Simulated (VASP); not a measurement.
# ScGa3 (Pm-3m) in VASP: single point with r2SCAN

Aim: the single point of ScGa3 with r2SCAN.

All numbers are computed with VASP 6.6.1; they aren't measurements. Logs are shortened: lines on timing, memory, paths and dates and some standing lists are left out, and cuts for length are marked.

## Step 1: The cell of the first run

Symmetry: Pm-3m, No. 221, cubic system. Conventional cell: a = 4.095 Å, b = 4.095 Å, c = 4.095 Å, α = 90.00°, β = 90.00°, γ = 90.00°. Within 3.8 Å of Sc (site symmetry m-3m) lie 12 Ga at 2.90 Å. Within 3.8 Å of Ga (site symmetry 4/mmm) lie 4 Sc at 2.90 Å and 8 Ga at 2.90 Å.

## Step 2: Single point, r2SCAN

POSCAR

```
ScGa3
1.0
    4.0950000000      0.0000000000      0.0000000000
    0.0000000000      4.0950000000      0.0000000000
    0.0000000000      0.0000000000      4.0950000000
Sc Ga
1 3
Direct
    0.0000000000      0.0000000000      0.0000000000
    0.0000000000      0.5000000000      0.5000000000
    0.5000000000      0.0000000000      0.5000000000
    0.5000000000      0.5000000000      0.0000000000
```

INCAR.step1

```
PREC     = Accurate       # precision mode
ENCUT    = 520            # plane-wave cutoff, eV
ISMEAR   = 0              # smearing method
SIGMA    = 0.05           # smearing width, eV
LREAL    = F              # projectors in reciprocal space
LASPH    = T              # aspherical terms in the spheres
NELM     = 60             # most SCF steps
NBANDS   = 33             # bands
GGA      = PE             # functional
ALGO     = Normal         # electronic algorithm
EDIFF    = 1E-4           # SCF threshold, eV
LWAVE    = T              # write WAVECAR
LCHARG   = F              # write CHGCAR
```

INCAR.step2

```
PREC     = Accurate       # precision mode
ENCUT    = 520            # plane-wave cutoff, eV
EDIFF    = 1E-6           # SCF threshold, eV
ISMEAR   = 0              # smearing method
SIGMA    = 0.05           # smearing width, eV
LREAL    = F              # projectors in reciprocal space
LASPH    = T              # aspherical terms in the spheres
NELM     = 60             # most SCF steps
ALGO     = Normal         # electronic algorithm
ISIF     = 2              # what is computed and relaxed
LWAVE    = F              # write WAVECAR
LCHARG   = T              # write CHGCAR
METAGGA  = R2SCAN         # meta-GGA
LMIXTAU  = T            
LELF     = T              # ELF
LVHAR    = T            
NBANDS   = 33             # bands
ISTART   = 1
```

KPOINTS

```
regular mesh
0
Gamma
  7 7 7
```

Potentials or basis: VASP PAW PBE potentials, release 64 (Sc_sv, Ga_d).

Launch:

```bash
> cat potpaw_PBE.64/Sc_sv/POTCAR potpaw_PBE.64/Ga_d/POTCAR > POTCAR
> cp INCAR.step1 INCAR
> mpirun -np 1 vasp_std > vasp.out
> cp INCAR.step2 INCAR
> mpirun -np 1 vasp_std > vasp.out
```

OUTCAR:

```text
PREC = Accurate
   ENCUT = 520
   EDIFF = 1E-6
   ISMEAR = 0
   LREAL = F
   LASPH = T
   NELM = 60
   ISIF = 2
   METAGGA = R2SCAN
   ISTART = 1

 ion  position               nearest neighbor table
   1  0.000  0.000  0.000-   2 2.90   3 2.90   4 2.90   2 2.90   3 2.90   2 2.90   4 2.90   2 2.90
                             3 2.90   4 2.90   3 2.90   4 2.90
   2  0.000  0.500  0.500-   1 2.90   3 2.90   4 2.90   1 2.90   4 2.90   1 2.90   3 2.90   1 2.90
                             3 2.90   4 2.90   4 2.90   3 2.90
   3  0.500  0.000  0.500-   1 2.90   2 2.90   4 2.90   1 2.90   4 2.90   2 2.90   4 2.90   4 2.90
                             1 2.90   2 2.90   1 2.90   2 2.90
   4  0.500  0.500  0.000-   1 2.90   2 2.90   3 2.90   2 2.90   3 2.90   1 2.90   3 2.90   3 2.90
                             1 2.90   2 2.90   2 2.90   1 2.90

  LATTYP: Found a simple cubic cell.
 ALAT       =     4.0950000000

  Lattice vectors:

 A1 = (   4.0950000000,   0.0000000000,   0.0000000000)
 A2 = (   0.0000000000,   4.0950000000,   0.0000000000)
 A3 = (   0.0000000000,   0.0000000000,   4.0950000000)

Analysis of symmetry for initial positions (statically):
=====================================================================
 Subroutine PRICEL returns:
 Original cell was already a primitive cell.

 Routine SETGRP: Setting up the symmetry group for a
 simple cubic supercell.

 Subroutine GETGRP returns: Found 48 space group operations
 (whereof 48 operations were pure point group operations)
 out of a pool of 48 trial point group operations.

The static configuration has the point symmetry O_h .

Analysis of symmetry for dynamics (positions and initial velocities):
=====================================================================
 Subroutine PRICEL returns:
 Original cell was already a primitive cell.

 Routine SETGRP: Setting up the symmetry group for a
 simple cubic supercell.

 Subroutine GETGRP returns: Found 48 space group operations
 (whereof 48 operations were pure point group operations)
 out of a pool of 48 trial point group operations.

The dynamic configuration has the point symmetry O_h .

 Subroutine INISYM returns: Found 48 space group operations
 (whereof 48 operations are pure point group operations),
 and found     1 'primitive' translations

----------------------------------------------------------------------------------------
[... 90 lines left out ...]
   ENCUT  =  520.0 eV  38.22 Ry    6.18 a.u.   7.61  7.61  7.61*2*pi/ulx,y,z
   NELM   =     60;   NELMIN=  2; NELMDL=  0     # of ELM steps
   EDIFF  = 0.1E-05   stopping-criterion for ELM
   LREAL  =      F    real-space projection
   EDIFFG = 0.1E-04   stopping-criterion for IOM
   NSW    =      0    number of steps for IOM
   IBRION =     -1    ionic relax: 0-MD 1-quasi-New 2-CG
   NFREE  =      0    steps in history (QN), initial steepest desc. (CG)
   ISIF   =      2    stress and relaxation
   ISYM   =      2    0-nonsym 1-usesym 2-fastsym
   POTIM  = 0.5000    time-step for ionic-motion
   TEBEG  =    0.0;   TEEND  =   0.0 temperature during run
   PSTRESS=    0.0 pullay stress
   NELECT =      50.0000    total number of electrons
   NUPDOWN=      -1.0000    fix difference up-down
   EMIN   =  10.00;   EMAX   =-10.00  energy-range for DOS
   EFERMI =   0.00;   METHOD = LEGACY
   ISMEAR =     0;   SIGMA  =   0.05  broadening in eV -4-tet -1-fermi 0-gaus
   EFERMI_NEDOS =   21; number of points for ismear=-14 and -15
   IALGO  =     38    algorithm
   IMIX   =      4    mixing-type and parameters
     AMIX     =   0.40;   BMIX     =  1.00
     AMIX_MAG =   1.60;   BMIX_MAG =  1.00
  volume/ion in A,a.u.               =      17.17       115.85
  Fermi-wavevector in a.u.,A,eV,Ry     =   1.472802  2.783192 29.513005  2.169145
  Thomas-Fermi vector in A             =   2.587772
   LORBIT       =      0    0 simple, 1 ext, 2 COOP (PROOUT), +10 PAW based schemes
   METAGGA = R2SCAN    functional components
   LHFCALC =     F    Hartree Fock is set to
   AEXX    =    0.0000 exact exchange contribution
   IVDW    =     0    specifies the selected vdW correction
   LEPSILON=     F    determine dielectric tensor
   LRPA    =     F    only Hartree local field effects (RPA)
 non-spin polarized calculation
 Gauss-broadening in eV      SIGMA  =   0.05
  energy-cutoff  :      520.00
  volume of cell :       68.67
 maximum number of plane-waves:      1861
   NGX = 15   NGY = 15   NGZ = 15

 number of electron      50.0000070 magnetization

 Free energy of the ion-electron system (eV)
  ---------------------------------------------------
  ext. energy  EPLUGINS =         0.00000000
  ---------------------------------------------------
  free energy    TOTEN  =       -47.73924356 eV

  energy without entropy =      -47.73187207  energy(sigma->0) =      -47.73555782

 E-fermi :   6.4056     XC(G=0): -12.6172

 val. band max:        6.4051649029   @ k =   0.4286   0.4286   0.1429
 cond. band min:       6.4142700441   @ k =   0.2857   0.1429   0.1429
 fundamental gap:      0.0091051412
 Fermi energy:         6.4055551874

 k-point     1 :       0.0000    0.0000    0.0000
  band No.  band energies     occupation
      1     -45.0567      2.00000
      2     -22.7678      2.00000
      3     -22.7678      2.00000
      4     -22.7678      2.00000
      5      -9.2874      2.00000
      6      -9.2746      2.00000
[... 709 lines left out ...]
     32      10.4828      0.00000
     33      16.4912      0.00000

------------------------ aborting loop because EDIFF is reached ----------------------------------------

  FORCE on cell =-STRESS in cart. coord.  units (eV):
  Direction    XX          YY          ZZ          XY          YZ          ZX
  --------------------------------------------------------------------------------------
  -------------------------------------------------------------------------------------
  Total       -0.5223187     -0.5223187     -0.5223187      0.0000000      0.0000000      0.0000000
  in kB      -12.1866523    -12.1866523    -12.1866523      0.0000000      0.0000000      0.0000000
  external PRESSURE =     -12.1866523 kB  Pullay stress =       0.0000000 kB

 VOLUME and BASIS-vectors are now :
 -----------------------------------------------------------------------------
  energy-cutoff  :      520.00
  volume of cell :       68.67
      direct lattice vectors                 reciprocal lattice vectors
     4.095000000  0.000000000  0.000000000     0.244200244  0.000000000  0.000000000
     0.000000000  4.095000000  0.000000000     0.000000000  0.244200244  0.000000000
     0.000000000  0.000000000  4.095000000     0.000000000  0.000000000  0.244200244

 POSITION                                       TOTAL-FORCE (eV/Angst)
 -----------------------------------------------------------------------------------
      0.00000      0.00000      0.00000         0.000000      0.000000      0.000000
      0.00000      2.04750      2.04750         0.000000      0.000000      0.000000
      2.04750      0.00000      2.04750         0.000000      0.000000      0.000000
      2.04750      2.04750      0.00000         0.000000      0.000000      0.000000
 -----------------------------------------------------------------------------------
    total drift:                                0.000000      0.000000     -0.000000

  FREE ENERGIE OF THE ION-ELECTRON SYSTEM (eV)
  ---------------------------------------------------
  free  energy   TOTEN  =       -47.7392435609 eV

  energy  without entropy=      -47.7318720699  energy(sigma->0) =      -47.73555782
```

OUTCAR.step1:

```text
PREC = Accurate
   ENCUT = 520
   ISMEAR = 0
   LREAL = F
[... 945 lines left out ...]
      0.00000      0.00000      0.00000         0.000000      0.000000      0.000000
      0.00000      2.04750      2.04750         0.000000      0.000000      0.000000
      2.04750      0.00000      2.04750         0.000000      0.000000      0.000000
      2.04750      2.04750      0.00000         0.000000      0.000000      0.000000
 -----------------------------------------------------------------------------------
    total drift:                                0.000000      0.000000     -0.000000

  FREE ENERGIE OF THE ION-ELECTRON SYSTEM (eV)
  ---------------------------------------------------
  free  energy   TOTEN  =       -16.9142881944 eV

  energy  without entropy=      -16.9054474248  energy(sigma->0) =      -16.90986781
```

OSZICAR.step1:

```text
N       E                     dE             d eps       ncg     rms          rms(c)
DAV:   1     0.420785991545E+03    0.42079E+03   -0.23019E+04  1336   0.266E+03
DAV:   2     0.304285755208E+02   -0.39036E+03   -0.38105E+03  1320   0.610E+02
DAV:   3    -0.164495408962E+02   -0.46878E+02   -0.45884E+02  1558   0.175E+02
DAV:   4    -0.179713233410E+02   -0.15218E+01   -0.15128E+01  1781   0.355E+01
DAV:   5    -0.180037934035E+02   -0.32470E-01   -0.32456E-01  1664   0.522E+00    0.805E+00
DAV:   6    -0.169989085317E+02    0.10049E+01   -0.30858E+00  1701   0.140E+01    0.261E+00
DAV:   7    -0.169398986284E+02    0.59010E-01   -0.18766E-01  1732   0.410E+00    0.166E+00
DAV:   8    -0.169186399774E+02    0.21259E-01   -0.92800E-02  1756   0.236E+00    0.469E-01
DAV:   9    -0.169159093294E+02    0.27306E-02   -0.36604E-02  1780   0.168E+00    0.219E-01
DAV:  10    -0.169146236532E+02    0.12857E-02   -0.95018E-03  1684   0.733E-01    0.118E-01
DAV:  11    -0.169143285763E+02    0.29508E-03   -0.68223E-04  1602   0.242E-01    0.385E-02
DAV:  12    -0.169142881944E+02    0.40382E-04   -0.16837E-04  1206   0.107E-01
   1 F= -.16914288E+02 E0= -.16909868E+02  d E =-.884077E-02
```

It took 2.1 min on 1 thread of Intel Xeon 6975P-C, shared host; peak memory 0.19 GiB.

Results:

| Item | Value |
| --- | --- |
| Free energy | -47.7392 eV |
| Pressure | -1.2 GPa |
| Band gap on the k mesh | zero (bands 25 and 26 overlap by 3.31 eV) |

Caveat: the PAW data sets were made with another functional, which shifts forces and pressure a little.
